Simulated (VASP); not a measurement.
A run of VASP 6.6.1 is set up as follows.

File INCAR:

```
SYSTEM = BaGaSi
  PREC = Accurate
  ENCUT = 520
  EDIFF = 1E-6
  ISMEAR = 0
  SIGMA = 0.05
  LREAL = .FALSE.
  LASPH = .TRUE.
  NELM = 100
  ALGO = Normal
  ISIF = 2
  LWAVE = .FALSE.
  LCHARG = .TRUE.
  LDIPOL = .TRUE.
  IDIPOL = 3
  DIPOL = 0.5 0.5 0.500
  GGA = PE
  LELF = .TRUE.
  LVHAR = .TRUE.
  LVACPOTAV = .TRUE.
```

The input KPOINTS:

```
regular mesh
0
G
  7 7 1
  0 0 0
```

POSCAR

```
BaGaSi
1.0
    4.2377999970      0.0000000000      0.0000000000
   -2.1188999985      6.3501011261      0.0000000000
    0.0000000000      0.0000000000     24.9833964079
Ga Ba Si
4 4 4
Direct
    0.3891776932      0.7783553964      0.3001993755
    0.0561909317      0.1123818733      0.4200797500
    0.7232041702      0.4464083503      0.5399601244
    0.3902174086      0.7804348273      0.6598404989
    0.6670132385      0.3340264770      0.3201794383
    0.3340264770      0.6680529539      0.4400598128
    0.0010397155      0.0020794309      0.5599401872
    0.6680529540      0.3361059079      0.6798205617
    0.9448487838      0.8896975576      0.3401595011
    0.6118620223      0.2237240346      0.4600398756
    0.2788752608      0.5577505115      0.5799202500
    0.9458884993      0.8917769885      0.6998006245
```

Potentials or basis: VASP PAW PBE potentials, release 64 (Ga_d, Ba_sv, Si).

Run with:

```bash
$ cat potpaw_PBE.64/Ga_d/POTCAR potpaw_PBE.64/Ba_sv/POTCAR potpaw_PBE.64/Si/POTCAR > POTCAR
$ mpirun -np 1 vasp_std > vasp.out
```

(1) What does it give for the work function of the upper face?

(2) Estimate the work function of the lower face.

(3) What does it give for the largest force?

(4) What does it give for the band gap on the k mesh?

## Answers

(1) 3.75 eV.

(2) 3.47 eV.

(3) 0.717 eV/Å.

(4) none (metal or under the smearing width).

Timing: the VASP run behind this took 17 min (wall time) on one MPI rank of Intel Xeon Platinum 8488C (Sapphire Rapids). The host was shared, so the time is rough.
